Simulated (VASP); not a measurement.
## WO3: excitons from the Bethe-Salpeter equation

Wanted: the lowest vertical excitons of WO3 and its absorption. The cell has space group P4/ncc. The start is a cell from a database of measured crystal structures.

Program: VASP 6.6.1. Level of theory: LDA, no spin polarisation; plane waves and PAW (W_sv_GW, O_GW), in the first sound run; inputs show where later runs differ. Results are calculated unless marked as measured.

### Step 1. The structure

It takes space group P4/ncc (No. 130, tetragonal). Conventional cell: a = 5.288 Å, b = 5.288 Å, c = 7.863 Å, α = 90.00°, β = 90.00°, γ = 90.00°. Nearest to W lie 6 O at 1.73 to 2.20 Å. Nearest to O lie 2 W at 1.90 Å. Nearest to O lie 2 W at 1.73 to 2.20 Å. Farther neighbours and most contacts between anions are not listed.

### Step 2. Ground state

The orbitals come from a self-consistent LDA run with a tight EDIFF and a narrow smearing. KPOINTS_OPT adds the bands along a path, which shows whether the mesh holds the band edges.

Contents of INCAR:

```
SYSTEM = WO3
PREC = Accurate
ENCUT = 440
EDIFF = 1E-08
NELM = 100
ISMEAR = 0
SIGMA = 0.01
LREAL = .FALSE.
ALGO = Normal
GGA = CA
NBANDS = 80
LASPH = .TRUE.
LORBIT = 11
LWAVE = .TRUE.
LCHARG = .FALSE.
KPAR = 4
```

Contents of POSCAR:

```
WO3
1.0
    5.2885000000      0.0000000000      0.0000000000
    0.0000000000      5.2885000000      0.0000000000
    0.0000000000      0.0000000000      7.8626000000
W O
4 12
Direct
    0.5000000000      0.0000000000      0.2832000000
    0.0000000000      0.5000000000      0.2168000000
    0.0000000000      0.5000000000      0.7168000000
    0.5000000000      0.0000000000      0.7832000000
    0.2251000000      0.7749000000      0.2500000000
    0.7251000000      0.7251000000      0.2500000000
    0.7749000000      0.2251000000      0.2500000000
    0.2749000000      0.2749000000      0.2500000000
    0.2749000000      0.7251000000      0.7500000000
    0.7749000000      0.7749000000      0.7500000000
    0.7251000000      0.2749000000      0.7500000000
    0.2251000000      0.2251000000      0.7500000000
    0.5000000000      0.0000000000      0.0030000000
    0.0000000000      0.5000000000      0.4970000000
    0.0000000000      0.5000000000      0.9970000000
    0.5000000000      0.0000000000      0.5030000000
```

Contents of KPOINTS:

```
Automatic mesh
0
Gamma
4 4 2
0 0 0
```

Contents of KPOINTS_OPT:

```
Line mode
8
Line-mode
Reciprocal
  0.00000000   0.00000000   0.00000000 GAMMA
  0.00000000   0.50000000   0.00000000 X

  0.00000000   0.50000000   0.00000000 X
  0.50000000   0.50000000   0.00000000 M

  0.50000000   0.50000000   0.00000000 M
  0.00000000   0.00000000   0.00000000 GAMMA

  0.00000000   0.00000000   0.00000000 GAMMA
  0.00000000   0.00000000   0.50000000 Z

  0.00000000   0.00000000   0.50000000 Z
  0.00000000   0.50000000   0.50000000 R

  0.00000000   0.50000000   0.50000000 R
  0.50000000   0.50000000   0.50000000 A

  0.50000000   0.50000000   0.50000000 A
  0.00000000   0.00000000   0.50000000 Z

  0.00000000   0.50000000   0.00000000 X
  0.00000000   0.50000000   0.50000000 R

  0.50000000   0.50000000   0.00000000 M
  0.50000000   0.50000000   0.50000000 A
```

The projector-augmented-wave data sets are W_sv_GW and O_GW (LDA family, release 64).

Started as:

```
mpirun -np 8 vasp_std
```

The log of the run:

```text
[banner, memory and clock lines left out]
running    8 mpi-ranks, on    1 nodes
 distrk:  each k-point on    2 cores,    4 groups
 distr:  one band on    1 cores,    2 groups

 POSCAR found type information on POSCAR W O
 POSCAR found :  2 types and      16 ions
|                                                                             |
|           W    W    AA    RRRRR   N    N  II  N    N   GGGG   !!!           |
|           W    W   A  A   R    R  NN   N  II  NN   N  G    G  !!!           |
|           W    W  A    A  R    R  N N  N  II  N N  N  G       !!!           |
|           W WW W  AAAAAA  RRRRR   N  N N  II  N  N N  G  GGG   !            |
|           WW  WW  A    A  R   R   N   NN  II  N   NN  G    G                |
|           W    W  A    A  R    R  N    N  II  N    N   GGGG   !!!           |
|                                                                             |
|     For optimal performance we recommend to set                             |
|       NCORE = 2 up to number-of-cores-per-socket                            |
|     NCORE specifies how many cores store one orbital (NPAR=cpu/NCORE).      |
|     This setting can greatly improve the performance of VASP for DFT.       |
|     The default, NCORE=1 might be grossly inefficient on modern             |
|     multi-core architectures or massively parallel machines. Do your        |
|     Unfortunately you need to use the default for GW and RPA                |
|     calculations (for HF NCORE is supported but not extensively tested      |
|     yet).                                                                   |
|                                                                             |

 LDA part: xc-table for (Slater(with rela. corr.)+CA(PZ))
 , standard interpolation
 POSCAR, INCAR and KPOINTS ok, starting setup
 FFT: planning ... GRIDC
 FFT: planning ... GRID_SOFT
 FFT: planning ... GRID
 WAVECAR not read
 entering main loop
       N       E                     dE             d eps       ncg     rms          rms(c)
DAV:   1     0.153440217805E+04    0.15344E+04   -0.68636E+04  1992   0.142E+03
DAV:   2    -0.749299269185E+02   -0.16093E+04   -0.15381E+04  2904   0.643E+02
DAV:   3    -0.208251511342E+03   -0.13332E+03   -0.13210E+03  2488   0.173E+02
DAV:   4    -0.213197530587E+03   -0.49460E+01   -0.49297E+01  2760   0.328E+01
DAV:   5    -0.213327932250E+03   -0.13040E+00   -0.13031E+00  2568   0.495E+00    0.153E+02
DAV:   6    -0.170155022053E+03    0.43173E+02   -0.19898E+02  2864   0.723E+01    0.210E+02
DAV:   7    -0.173747107948E+03   -0.35921E+01   -0.13048E+01  2688   0.166E+01    0.189E+02
DAV:   8    -0.179669098336E+03   -0.59220E+01   -0.68169E+01  2696   0.431E+01    0.319E+02
DAV:   9    -0.168707491187E+03    0.10962E+02   -0.31041E+01  2320   0.262E+01    0.333E+02
DAV:  10    -0.169125861833E+03   -0.41837E+00   -0.49987E+00  2824   0.112E+01    0.217E+02
DAV:  11    -0.168028207307E+03    0.10977E+01   -0.24220E+00  2648   0.836E+00    0.454E+01
DAV:  12    -0.168035625885E+03   -0.74186E-02   -0.18495E-01  2696   0.277E+00    0.137E+01
DAV:  13    -0.168031629183E+03    0.39967E-02   -0.53688E-02  2712   0.135E+00    0.413E+00
DAV:  14    -0.168030424697E+03    0.12045E-02   -0.37155E-03  2608   0.329E-01    0.452E+00
DAV:  15    -0.168028777784E+03    0.16469E-02   -0.86464E-03  2696   0.490E-01    0.156E+00
DAV:  16    -0.168028658391E+03    0.11939E-03   -0.99729E-04  2776   0.182E-01    0.719E-02
DAV:  17    -0.168028640603E+03    0.17788E-04   -0.31578E-05  2368   0.293E-02    0.197E-02
DAV:  18    -0.168028638214E+03    0.23885E-05   -0.75092E-06  2744   0.123E-02    0.776E-02
DAV:  19    -0.168028638257E+03   -0.42350E-07   -0.70226E-07  2784   0.371E-03    0.473E-03
DAV:  20    -0.168028638189E+03    0.67641E-07   -0.17634E-07  2616   0.266E-03    0.224E-03
DAV:  21    -0.168028638190E+03   -0.70213E-09   -0.26053E-08  1560   0.828E-04
   1 F= -.16802864E+03 E0= -.16802864E+03  d E =-.452926E-66
 Start KPOINTS_OPT (optional k-point list driver)
k-point batch [1-12\72]
       N       E                     dE             ncg
DAV:   1    -0.304364534263E+04   -0.21675E+05     2016
DAV:   2    -0.217353217808E+05   -0.18692E+05     2800
DAV:   3    -0.233065764368E+05   -0.15713E+04     2632
DAV:   4    -0.233720138776E+05   -0.65437E+02     2872
DAV:   5    -0.233733871128E+05   -0.13732E+01     2600
DAV:   6    -0.233734439568E+05   -0.56844E-01     3008
DAV:   7    -0.233734451412E+05   -0.11845E-02     2720
DAV:   8    -0.233734451837E+05   -0.42492E-04     2880
DAV:   9    -0.233734451865E+05   -0.27655E-05     2584
DAV:  10    -0.233734451867E+05   -0.23723E-06     1888
DAV:  11    -0.233734451867E+05   -0.26706E-07     1592
DAV:  12    -0.233734451867E+05   -0.71668E-08     1488
[...]
k-point batch [61-72\72]
       N       E                     dE             ncg
DAV:   1    -0.289690700501E+04   -0.38178E+05     2016
DAV:   2    -0.217733287539E+05   -0.18876E+05     2888
DAV:   3    -0.233642702738E+05   -0.15909E+04     2616
DAV:   4    -0.234245616816E+05   -0.60291E+02     2824
DAV:   5    -0.234261694209E+05   -0.16077E+01     2632
DAV:   6    -0.234262181870E+05   -0.48766E-01     2880
DAV:   7    -0.234262192815E+05   -0.10946E-02     2712
DAV:   8    -0.234262193261E+05   -0.44586E-04     2936
DAV:   9    -0.234262193277E+05   -0.15435E-05     2408
DAV:  10    -0.234262193278E+05   -0.11507E-06     1936
DAV:  11    -0.234262193278E+05   -0.13169E-08     1560
 writing wavefunctions
```

Elapsed: 3.4 min, on 8 MPI ranks of Intel Xeon Platinum 8488C (Sapphire Rapids), shared host; peak memory 2.4 GiB.

The logs omit lines about the potential files and the build; timing stands in the text.

From OUTCAR (step 2):

```text
ion  position               nearest neighbor table
   1  0.500  0.000  0.283-  16 1.73   6 1.90   7 1.90   8 1.90   5 1.90  13 2.20
   2  0.000  0.500  0.217-  15 1.73   6 1.90   7 1.90   8 1.90   5 1.90  14 2.20
   3  0.000  0.500  0.717-  14 1.73  10 1.90  11 1.90  12 1.90   9 1.90  15 2.20
   4  0.500  0.000  0.783-  13 1.73  10 1.90  11 1.90  12 1.90   9 1.90  16 2.20
   5  0.225  0.775  0.250-   1 1.90   2 1.90
   6  0.725  0.725  0.250-   1 1.90   2 1.90
   7  0.775  0.225  0.250-   1 1.90   2 1.90
   8  0.275  0.275  0.250-   1 1.90   2 1.90
   9  0.275  0.725  0.750-   3 1.90   4 1.90
  10  0.775  0.775  0.750-   3 1.90   4 1.90
  11  0.725  0.275  0.750-   3 1.90   4 1.90
  12  0.225  0.225  0.750-   3 1.90   4 1.90
  13  0.500  0.000  0.003-   4 1.73   1 2.20
  14  0.000  0.500  0.497-   3 1.73   2 2.20
  15  0.000  0.500  0.997-   2 1.73   3 2.20
  16  0.500  0.000  0.503-   1 1.73   4 2.20

  LATTYP: Found a simple tetragonal cell.
 ALAT       =     5.2885000000
 C/A-ratio  =     1.4867353692

 Subroutine GETGRP returns: Found 16 space group operations
 (whereof  4 operations were pure point group operations)

The static configuration has the point symmetry S_4 .
 The point group associated with its full space group is D_4h.

 Found     12 irreducible k-points:

   k-points           NKPTS =     12   k-points in BZ     NKDIM =     12   number of bands    NBANDS=     80

   dimension x,y,z NGX =    36 NGY =   36 NGZ =   54
   dimension x,y,z NGXF=    72 NGYF=   72 NGZF=  108

   ENCUT  =  440.0 eV  32.34 Ry    5.69 a.u.   9.05  9.05 13.45*2*pi/ulx,y,z

   NELECT =     128.0000    total number of electrons

 k-points in reciprocal lattice and weights: Automatic mesh
   0.00000000  0.00000000  0.00000000       0.031
   0.25000000  0.00000000  0.00000000       0.125
   0.50000000  0.00000000  0.00000000       0.062
   0.25000000  0.25000000  0.00000000       0.125
   0.50000000  0.25000000  0.00000000       0.125
   0.50000000  0.50000000  0.00000000       0.031
   0.00000000  0.00000000  0.50000000       0.031
   0.25000000  0.00000000  0.50000000       0.125
   0.50000000  0.00000000  0.50000000       0.062
   0.25000000  0.25000000  0.50000000       0.125
   0.50000000  0.25000000  0.50000000       0.125
   0.50000000  0.50000000  0.50000000       0.031

 average (electrostatic) potential at core
       1 -94.7655       2 -94.7655       3 -94.7655       4 -94.7655       5 -73.4897
       6 -73.4897       7 -73.4897       8 -73.4897       9 -73.4897      10 -73.4897
      11 -73.4897      12 -73.4897      13 -73.8849      14 -73.8849      15 -73.8849
      16 -73.8849

 E-fermi :   1.7832

 k-point     1 :       0.0000    0.0000    0.0000
  band No.  band energies     occupation
    ...
     60       0.6896      2.00000
     61       1.4213      2.00000
     62       1.4213      2.00000
     63       1.6612      2.00000
     64       1.6617      2.00000
     65       2.3690      0.00000
     66       2.3760      0.00000
     67       3.3892      0.00000
     68       3.3892      0.00000
     69       5.6547      0.00000
    ...

 k-point     2 :       0.2500    0.0000    0.0000
  band No.  band energies     occupation
    ...
     60       0.6633      2.00000
     61       1.2803      2.00000
     62       1.3660      2.00000
     63       1.4490      2.00000
     64       1.4508      2.00000
     65       3.5314      0.00000
     66       3.5586      0.00000
     67       3.8879      0.00000
     68       4.0599      0.00000
     69       5.7641      0.00000
    ...

 k-point     3 :       0.5000    0.0000    0.0000
  band No.  band energies     occupation
    ...
     60       0.9192      2.00000
     61       0.9961      2.00000
     62       0.9961      2.00000
     63       1.1409      2.00000
     64       1.1409      2.00000
     65       4.9298      0.00000
     66       4.9298      0.00000
     67       5.0513      0.00000
     68       5.0513      0.00000
     69       5.2536      0.00000
    ...

  Total       -9.7928045     -9.7928045     -1.4499823      0.0000000      0.0000000      0.0000000
  in kB      -71.3487661    -71.3487661    -10.5643334      0.0000000      0.0000000      0.0000000
  external PRESSURE =     -51.0872885 kB  Pullay stress =       0.0000000 kB

  energy-cutoff  :      440.00
  volume of cell :      219.90
      direct lattice vectors                 reciprocal lattice vectors
     5.288500000  0.000000000  0.000000000     0.189089534  0.000000000  0.000000000
     0.000000000  5.288500000  0.000000000     0.000000000  0.189089534  0.000000000
     0.000000000  0.000000000  7.862600000     0.000000000  0.000000000  0.127184392

 POSITION                                       TOTAL-FORCE (eV/Angst)
 -----------------------------------------------------------------------------------
      2.64425      0.00000      2.22669         0.000000      0.000000     -1.032824
      0.00000      2.64425      1.70461        -0.000000      0.000000      1.032824
      0.00000      2.64425      5.63591        -0.000000      0.000000      1.032824
      2.64425      0.00000      6.15799         0.000000      0.000000     -1.032824
      1.19044      4.09806      1.96565         0.018713     -0.018713     -0.000000
      3.83469      3.83469      1.96565         0.018713      0.018713     -0.000000
      4.09806      1.19044      1.96565        -0.018713      0.018713     -0.000000
      1.45381      1.45381      1.96565        -0.018713     -0.018713     -0.000000
      1.45381      3.83469      5.89695        -0.018713      0.018713     -0.000000
      4.09806      4.09806      5.89695        -0.018713     -0.018713     -0.000000
      3.83469      1.45381      5.89695         0.018713     -0.018713     -0.000000
      1.19044      1.19044      5.89695         0.018713      0.018713     -0.000000
      2.64425      0.00000      0.02359         0.000000      0.000000      1.106480
      0.00000      2.64425      3.90771         0.000000      0.000000     -1.106480
      0.00000      2.64425      7.83901        -0.000000      0.000000     -1.106480
      2.64425      0.00000      3.95489        -0.000000      0.000000      1.106480
 -----------------------------------------------------------------------------------
    total drift:                                0.000000      0.000000      0.000000

  FREE ENERGIE OF THE ION-ELECTRON SYSTEM (eV)
  ---------------------------------------------------
  free  energy   TOTEN  =      -168.0286381898 eV

  energy  without entropy=     -168.0286381898  energy(sigma->0) =     -168.02863819

 total charge
# of ion       s       p       d       f       tot
--------------------------------------------------
    1        3.264   6.096   2.766   0.283  12.409
    2        3.264   6.096   2.766   0.283  12.409
    3        3.264   6.096   2.766   0.283  12.409
    4        3.264   6.096   2.766   0.283  12.409
    5        1.540   3.470   0.000   0.000   5.011
    6        1.540   3.470   0.000   0.000   5.011
    7        1.540   3.470   0.000   0.000   5.011
    8        1.540   3.470   0.000   0.000   5.011
    9        1.540   3.470   0.000   0.000   5.011
   10        1.540   3.470   0.000   0.000   5.011
   11        1.540   3.470   0.000   0.000   5.011
   12        1.540   3.470   0.000   0.000   5.011
   13        1.555   3.439   0.000   0.000   4.995
   14        1.555   3.439   0.000   0.000   4.995
   15        1.555   3.439   0.000   0.000   4.995
   16        1.555   3.439   0.000   0.000   4.995
--------------------------------------------------
tot         31.600  65.906  11.064   1.130 109.701

[... 3 further parts left out ...]
```

Numbers from this step:

```
free energy (TOTEN)               : -168.0286 eV
Fermi energy                      : 1.783 eV
pressure                          : -5.109 GPa
least gap on mesh and path        : 0.7044 eV
least direct gap on mesh and path : 0.706 eV
```

The highest empty bands on the path are converged less tightly, to about 0.1 eV. Electronic bands along the path, in eV, zero at the valence-band top; v1 is the highest filled band, c1 the lowest empty one:

```csv
point,v4,v3,v2,v1,c1,c2,c3,c4
Γ,-0.24,-0.24,0.00,0.00,0.70,0.71,1.72,1.72
0.43 of the way,-0.35,-0.28,-0.16,-0.16,1.64,1.66,2.10,2.24
X,-0.67,-0.67,-0.52,-0.52,3.27,3.27,3.39,3.39
0.43 of the way,-1.08,-1.08,-0.37,-0.37,2.47,2.47,3.75,3.75
M,-1.32,-1.32,-0.25,-0.25,1.83,1.83,4.05,4.05
0.43 of the way,-0.77,-0.76,-0.54,-0.24,1.79,3.01,3.03,3.08
Γ,-0.24,-0.24,0.00,0.00,0.70,0.71,1.72,1.72
0.43 of the way,-0.36,-0.36,0.00,0.00,0.71,0.71,2.00,2.00
Z,-0.84,-0.84,0.00,0.00,0.71,0.71,2.91,2.91
0.57 of the way,-0.81,-0.81,-0.27,-0.27,2.11,2.11,3.24,3.24
R,-0.65,-0.65,-0.65,-0.65,3.43,3.43,3.43,3.43
0.43 of the way,-0.89,-0.89,-0.86,-0.86,3.32,3.32,3.34,3.34
A,-0.88,-0.88,-0.88,-0.88,2.99,2.99,2.99,2.99
0.57 of the way,-0.90,-0.90,-0.40,-0.40,2.33,2.33,2.95,2.95
Z,-0.84,-0.84,0.00,0.00,0.71,0.71,2.91,2.91
jump to X,-0.67,-0.67,-0.52,-0.52,3.27,3.27,3.39,3.39
0.57 of the way,-0.67,-0.67,-0.59,-0.59,3.37,3.37,3.43,3.43
R,-0.65,-0.65,-0.65,-0.65,3.43,3.43,3.43,3.43
jump to M,-1.32,-1.32,-0.25,-0.25,1.83,1.83,4.05,4.05
0.43 of the way,-1.38,-1.38,-0.38,-0.38,2.10,2.10,3.83,3.83
A,-0.88,-0.88,-0.88,-0.88,2.99,2.99,2.99,2.99
```

Of the projections kept (W, O), the largest for each band there; the rest of the weight can lie on other orbitals:

```csv
point,v4,v3,v2,v1,c1,c2,c3,c4
Γ,O 0.98,O 0.98,O 0.99,O 0.98,W 1.00,W 1.00,W 0.82,W 0.82
X,O 0.98,O 0.98,O 0.98,O 0.98,W 0.71,W 0.71,W 0.70,W 0.70
M,O 0.88,O 0.88,O 0.99,O 0.99,W 0.82,W 0.82,W 0.65,W 0.65
Γ,O 0.98,O 0.98,O 0.99,O 0.98,W 1.00,W 1.00,W 0.82,W 0.82
Z,O 0.96,O 0.96,O 0.98,O 0.98,W 1.00,W 1.00,W 0.71,W 0.71
R,O 0.97,O 0.97,O 0.97,O 0.97,W 0.74,W 0.74,W 0.74,W 0.74
```

The cell has a gap of 0.704 eV on mesh and path and a pressure of -5.1 GPa, which holds the misfit of the given cell and coordinates with this functional, and any error of cutoff, mesh and data sets. Spin-orbit coupling is left out, which can shift or reorder these edges. Forces of up to 1.1 eV/Å remain in these settings.

[end of part 1 of 3]

[Lines on the potential files, build, host, timing and source positions are cut from VASP's logs without a mark.]

[Logs are printed without paths, hosts, clocks, repeated set-up lines and the standing remarks that a program may print on its own settings, such as how far it seeks lower states.]

[Hosts, paths, dates, database ids (printed as entryN), source tags and the programs' standing remarks are cut or masked in the printed files.]

[Pressures printed for these runs are not shown converged in the cutoff: they can be off by several GPa and have the wrong sign.]

[In band tables of VASP the shares of atoms and orbitals are scaled to a sum of 1 inside the atoms' spheres.]
